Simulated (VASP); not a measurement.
# Rb2SbBr6 (Fm-3m) in VASP: single point with PBEsol

Aim: the single point of Rb2SbBr6 with PBEsol.

All numbers are computed with VASP 6.6.1; they aren't measurements. Logs are shortened: lines on timing, memory, paths and dates and some standing lists are left out, and cuts for length are marked.

### Step 1. The cell of the first run

It takes space group Fm-3m (No. 225, cubic). The conventional cell has a = 10.759 Å, b = 10.759 Å, c = 10.759 Å, α = 90.00°, β = 90.00°, γ = 90.00°. Rb (site symmetry -43m) has 12 Br at 3.80 Å and 4 Sb at 4.66 Å within 5.0 Å. Within 3.5 Å of Sb (site symmetry m-3m) lie 6 Br at 2.69 Å. Br (site symmetry 4mm) has 1 Sb at 2.69 Å within 3.5 Å.

### Step 2. Single point, PBEsol

INCAR

```
  PREC = Accurate
  ENCUT = 520
  EDIFF = 1E-6
  ISMEAR = -1
  SIGMA = 0.15
  LREAL = False
  LASPH = True
  NELM = 100
  ALGO = Normal
  ISIF = 2
  LWAVE = False
  LCHARG = False
  GGA = PS
  NBANDS = 42
```

KPOINTS

```
Automatic mesh
0
Gamma
  4 4 4
```

POSCAR

```
Rb2SbBr6
1.0
    0.0000000000      5.3793850000      5.3793850000
    5.3793850000      0.0000000000      5.3793850000
    5.3793850000      5.3793850000      0.0000000000
Rb Sb Br
2 1 6
Direct
    0.7500000000      0.7500000000      0.7500000000
    0.2500000000      0.2500000000      0.2500000000
    0.5000000000      0.5000000000      0.5000000000
    0.7497970000      0.7497970000      0.2502030000
    0.2502030000      0.2502030000      0.7497970000
    0.2502030000      0.7497970000      0.2502030000
    0.7497970000      0.2502030000      0.7497970000
    0.2502030000      0.7497970000      0.7497970000
    0.7497970000      0.2502030000      0.2502030000
```

Potentials or basis: VASP PAW PBE potentials, release 64 (Rb_sv, Sb, Br).

On the command line:

```bash
$ cat potpaw_PBE.64/Rb_sv/POTCAR potpaw_PBE.64/Sb/POTCAR potpaw_PBE.64/Br/POTCAR > POTCAR
$ mpirun -np 1 vasp_std > vasp.out
```

OUTCAR:

```text
PREC = Accurate
   ENCUT = 520
   EDIFF = 1E-6
   ISMEAR = -1
   LREAL = False
   LASPH = True
   NELM = 100
   ISIF = 2
   GGA = PS

 ion  position               nearest neighbor table
   1  0.750  0.750  0.750-   5 3.80   6 3.80   8 3.80   5 3.80   7 3.80   9 3.80   4 3.80   6 3.80
                             9 3.80   4 3.80   7 3.80   8 3.80   3 4.66   3 4.66   3 4.66   3 4.66
   2  0.250  0.250  0.250-   5 3.80   6 3.80   9 3.80   5 3.80   7 3.80   8 3.80   4 3.80   6 3.80
                             8 3.80   4 3.80   7 3.80   9 3.80   3 4.66   3 4.66   3 4.66   3 4.66
   3  0.500  0.500  0.500-   4 2.69   5 2.69   6 2.69   7 2.69   8 2.69   9 2.69   2 4.66   2 4.66
                             1 4.66   2 4.66   2 4.66   1 4.66   1 4.66   1 4.66
   4  0.750  0.750  0.250-   3 2.69   2 3.80   1 3.80   2 3.80   1 3.80
   5  0.250  0.250  0.750-   3 2.69   2 3.80   2 3.80   1 3.80   1 3.80
   6  0.250  0.750  0.250-   3 2.69   2 3.80   2 3.80   1 3.80   1 3.80
   7  0.750  0.250  0.750-   3 2.69   2 3.80   1 3.80   2 3.80   1 3.80
   8  0.250  0.750  0.750-   3 2.69   2 3.80   1 3.80   2 3.80   1 3.80
   9  0.750  0.250  0.250-   3 2.69   2 3.80   2 3.80   1 3.80   1 3.80

  LATTYP: Found a face centered cubic cell.
 ALAT       =    10.7587700000

  Lattice vectors:

 A1 = (   0.0000000000,   5.3793850000,   5.3793850000)
 A2 = (   5.3793850000,   0.0000000000,   5.3793850000)
 A3 = (   5.3793850000,   5.3793850000,   0.0000000000)

Analysis of symmetry for initial positions (statically):
=====================================================================
 Subroutine PRICEL returns:
 Original cell was already a primitive cell.

 Routine SETGRP: Setting up the symmetry group for a
 face centered cubic supercell.

 Subroutine GETGRP returns: Found 48 space group operations
 (whereof 48 operations were pure point group operations)
 out of a pool of 48 trial point group operations.

The static configuration has the point symmetry O_h .

Analysis of symmetry for dynamics (positions and initial velocities):
=====================================================================
 Subroutine PRICEL returns:
 Original cell was already a primitive cell.

 Routine SETGRP: Setting up the symmetry group for a
 face centered cubic supercell.

 Subroutine GETGRP returns: Found 48 space group operations
 (whereof 48 operations were pure point group operations)
 out of a pool of 48 trial point group operations.

The dynamic configuration has the point symmetry O_h .

 Subroutine INISYM returns: Found 48 space group operations
 (whereof 48 operations are pure point group operations),
 and found     1 'primitive' translations

----------------------------------------------------------------------------------------

                                     Primitive cell

  volume of cell :     311.3350

  direct lattice vectors                    reciprocal lattice vectors
     0.000000000  5.379385000  5.379385000    -0.092947428  0.092947428  0.092947428
     5.379385000  0.000000000  5.379385000     0.092947428 -0.092947428  0.092947428
     5.379385000  5.379385000  0.000000000     0.092947428  0.092947428 -0.092947428

  length of vectors
     7.607599224  7.607599224  7.607599224     0.160989668  0.160989668  0.160989668

  position of ions in fractional coordinates (direct lattice)
     0.750000000  0.750000000  0.750000000
     0.250000000  0.250000000  0.250000000
     0.500000000  0.500000000  0.500000000
     0.749797000  0.749797000  0.250203000
     0.250203000  0.250203000  0.749797000
     0.250203000  0.749797000  0.250203000
     0.749797000  0.250203000  0.749797000
     0.250203000  0.749797000  0.749797000
     0.749797000  0.250203000  0.250203000

  ion indices of the primitive-cell ions
   primitive index   ion index
                 1           1
                 2           2
                 3           3
                 4           4
                 5           5
                 6           6
                 7           7
                 8           8
                 9           9

----------------------------------------------------------------------------------------

 KPOINTS: Automatic mesh

Automatic generation of k-mesh.
 Grid dimensions read from file:
 generate k-points for:    4    4    4

 Generating k-lattice:

  Cartesian coordinates                     Fractional coordinates (reciprocal lattice)
    -0.023236857  0.023236857  0.023236857     0.250000000  0.000000000  0.000000000
     0.023236857 -0.023236857  0.023236857     0.000000000  0.250000000  0.000000000
     0.023236857  0.023236857 -0.023236857     0.000000000  0.000000000  0.250000000

  Length of vectors
     0.040247417  0.040247417  0.040247417

  Shift w.r.t. Gamma in fractional coordinates (k-lattice)
     0.000000000  0.000000000  0.000000000

 Subroutine IBZKPT returns following result:
 ===========================================

 Found      8 irreducible k-points:

 Following reciprocal coordinates:
            Coordinates               Weight
  0.000000  0.000000  0.000000      1.000000
  0.250000  0.000000  0.000000      8.000000
  0.500000  0.000000  0.000000      4.000000
  0.250000  0.250000  0.000000      6.000000
  0.500000  0.250000  0.000000     24.000000
 -0.250000  0.250000  0.000000     12.000000
  0.500000  0.500000  0.000000      3.000000
 -0.250000  0.500000  0.250000      6.000000
   k-points           NKPTS =      8   k-points in BZ     NKDIM =      8   number of bands    NBANDS=     42
   number of dos      NEDOS =    301   number of ions     NIONS =      9
   total plane-waves  NPLWV = 216000
   dimension x,y,z NGX =    60 NGY =   60 NGZ =   60
   dimension x,y,z NGXF=   120 NGYF=  120 NGZF=  120
   ions per type =               2   1   6
   NGX,Y,Z   is equivalent  to a cutoff of  13.11, 13.11, 13.11 a.u.
   NGXF,Y,Z  is equivalent  to a cutoff of  26.22, 26.22, 26.22 a.u.
 SYSTEM =  unknown system
   PREC   = accura    normal or accurate (medium, high low for compatibility)
   ISTART =      0    job   : 0-new  1-cont  2-samecut
   ICHARG =      2    charge: 1-file 2-atom 10-const
   ISPIN  =      1    spin polarized calculation?
   LNONCOLLINEAR =      F non collinear calculations
   LSORBIT =      F    spin-orbit coupling
   LASPH  =      T    aspherical Exc in radial PAW
   ENCUT  =  520.0 eV  38.22 Ry    6.18 a.u.  14.15 14.15 14.15*2*pi/ulx,y,z
   NELM   =    100;   NELMIN=  2; NELMDL= -5     # of ELM steps
   EDIFF  = 0.1E-05   stopping-criterion for ELM
   LREAL  =      F    real-space projection
   EDIFFG = 0.1E-04   stopping-criterion for IOM
   NSW    =      0    number of steps for IOM
   IBRION =     -1    ionic relax: 0-MD 1-quasi-New 2-CG
   NFREE  =      0    steps in history (QN), initial steepest desc. (CG)
   ISIF   =      2    stress and relaxation
   ISYM   =      2    0-nonsym 1-usesym 2-fastsym
   POTIM  = 0.5000    time-step for ionic-motion
   TEBEG  =    0.0;   TEEND  =   0.0 temperature during run
   PSTRESS=    0.0 pullay stress
   NELECT =      65.0000    total number of electrons
   NUPDOWN=      -1.0000    fix difference up-down
   EMIN   =  10.00;   EMAX   =-10.00  energy-range for DOS
   EFERMI =   0.00;   METHOD = LEGACY
   ISMEAR =    -1;   SIGMA  =   0.15  broadening in eV -4-tet -1-fermi 0-gaus
   EFERMI_NEDOS =   21; number of points for ismear=-14 and -15
   IALGO  =     38    algorithm
   IMIX   =      4    mixing-type and parameters
     AMIX     =   0.40;   BMIX     =  1.00
     AMIX_MAG =   1.60;   BMIX_MAG =  1.00
  volume/ion in A,a.u.               =      34.59       233.44
  Fermi-wavevector in a.u.,A,eV,Ry     =   0.971188  1.835279 12.833099  0.943206
  Thomas-Fermi vector in A             =   2.101385
   LORBIT       =      0    0 simple, 1 ext, 2 COOP (PROOUT), +10 PAW based schemes
   GGA     = PS    functional components
   LHFCALC =     F    Hartree Fock is set to
   AEXX    =    0.0000 exact exchange contribution
   IVDW    =     0    specifies the selected vdW correction
   LEPSILON=     F    determine dielectric tensor
   LRPA    =     F    only Hartree local field effects (RPA)
 non-spin polarized calculation
  energy-cutoff  :      520.00
  volume of cell :      311.33
 maximum number of plane-waves:      8400
 NGX is ok and might be reduce to    60
   NGX = 29   NGY = 29   NGZ = 29

 number of electron      65.0000010 magnetization

 Free energy of the ion-electron system (eV)
  ---------------------------------------------------
  ext. energy  EPLUGINS =         0.00000000
  ---------------------------------------------------
  free energy    TOTEN  =       -27.72877089 eV

  energy without entropy =      -27.56826156  energy(sigma->0) =      -27.64851622

 E-fermi :   0.7421     XC(G=0):  -8.1214

 val. band max:        0.7095988357   @ k =  -0.2500   0.2500   0.0000
 cond. band min:       0.8539483903   @ k =   0.5000   0.2500   0.0000
 fundamental gap:      0.1443495546
 Fermi energy:         0.7421287162

 k-point     1 :       0.0000    0.0000    0.0000
  band No.  band energies     occupation
      1     -25.1375      2.00000
      2     -25.1354      2.00000
      3     -14.1960      2.00000
      4     -13.4417      2.00000
      5     -13.4417      2.00000
      6     -13.4417      2.00000
[... 34 lines left out ...]
     41       6.4551      0.00000
     42       6.4551      0.00000

 k-point     2 :       0.2500    0.0000    0.0000
  band No.  band energies     occupation
      1     -25.1371      2.00000
      2     -25.1357      2.00000
      3     -14.1479      2.00000
      4     -13.5206      2.00000
      5     -13.4139      2.00000
      6     -13.4139      2.00000
[... 259 lines left out ...]
     41       7.4850      0.00000
     42       7.5516      0.00000

 k-point     8 :      -0.2500    0.5000    0.2500
  band No.  band energies     occupation
      1     -25.1364      2.00000
      2     -25.1364      2.00000
      3     -14.0513      2.00000
      4     -13.5285      2.00000
      5     -13.4561      2.00000
      6     -13.4561      2.00000
[... 34 lines left out ...]
     41       7.4525      0.00000
     42       7.4528      0.00000

------------------------ aborting loop because EDIFF is reached ----------------------------------------

  FORCE on cell =-STRESS in cart. coord.  units (eV):
  Direction    XX          YY          ZZ          XY          YZ          ZX
  --------------------------------------------------------------------------------------
  -------------------------------------------------------------------------------------
  Total       -0.8626411     -0.8626411     -0.8626411     -0.0000000      0.0000000      0.0000000
  in kB       -4.4392834     -4.4392834     -4.4392834     -0.0000000      0.0000000      0.0000000
  external PRESSURE =      -4.4392834 kB  Pullay stress =       0.0000000 kB

 VOLUME and BASIS-vectors are now :
 -----------------------------------------------------------------------------
  energy-cutoff  :      520.00
  volume of cell :      311.33
      direct lattice vectors                 reciprocal lattice vectors
     0.000000000  5.379385000  5.379385000    -0.092947428  0.092947428  0.092947428
     5.379385000  0.000000000  5.379385000     0.092947428 -0.092947428  0.092947428
     5.379385000  5.379385000  0.000000000     0.092947428  0.092947428 -0.092947428

 POSITION                                       TOTAL-FORCE (eV/Angst)
 -----------------------------------------------------------------------------------
      8.06908      8.06908      8.06908        -0.000000     -0.000000      0.000000
      2.68969      2.68969      2.68969         0.000000      0.000000      0.000000
      5.37939      5.37939      5.37939         0.000000      0.000000      0.000000
      5.37939      5.37939      8.06689         0.000000      0.000000     -0.023504
      5.37939      5.37939      2.69188         0.000000      0.000000      0.023504
      5.37939      2.69188      5.37939         0.000000      0.023504      0.000000
      5.37939      8.06689      5.37939         0.000000     -0.023504      0.000000
      8.06689      5.37939      5.37939        -0.023504      0.000000      0.000000
      2.69188      5.37939      5.37939         0.023504      0.000000      0.000000
 -----------------------------------------------------------------------------------
    total drift:                               -0.000000     -0.000000      0.000000

  FREE ENERGIE OF THE ION-ELECTRON SYSTEM (eV)
  ---------------------------------------------------
  free  energy   TOTEN  =       -27.7287708903 eV

  energy  without entropy=      -27.5682615582  energy(sigma->0) =      -27.64851622
```

Run time: 93 s. Hardware: 1 thread of Intel Xeon Platinum 8488C (Sapphire Rapids), shared host; peak memory 0.53 GiB.

Results:

```yaml
Free_energy: -27.7288 eV
Pressure: -0.4 GPa
Largest_force: 0.024 eV/Å
```

Forces in eV/Å, atoms in the order of the input:
```
Rb   0.000  0.000  0.000
Rb   0.000  0.000  0.000
Sb   0.000  0.000  0.000
Br   0.000  0.000 -0.024
Br   0.000  0.000  0.024
Br   0.000  0.024  0.000
Br   0.000 -0.024  0.000
Br  -0.024  0.000  0.000
Br   0.024  0.000  0.000
```

Caveat: the PAW data sets were made with another functional, which shifts forces and pressure a little; spin-orbit coupling is left out, which moves the levels of the heavy elements; an odd number of electrons without spin polarisation forces a metal; a magnetic or distorted state may lie lower.
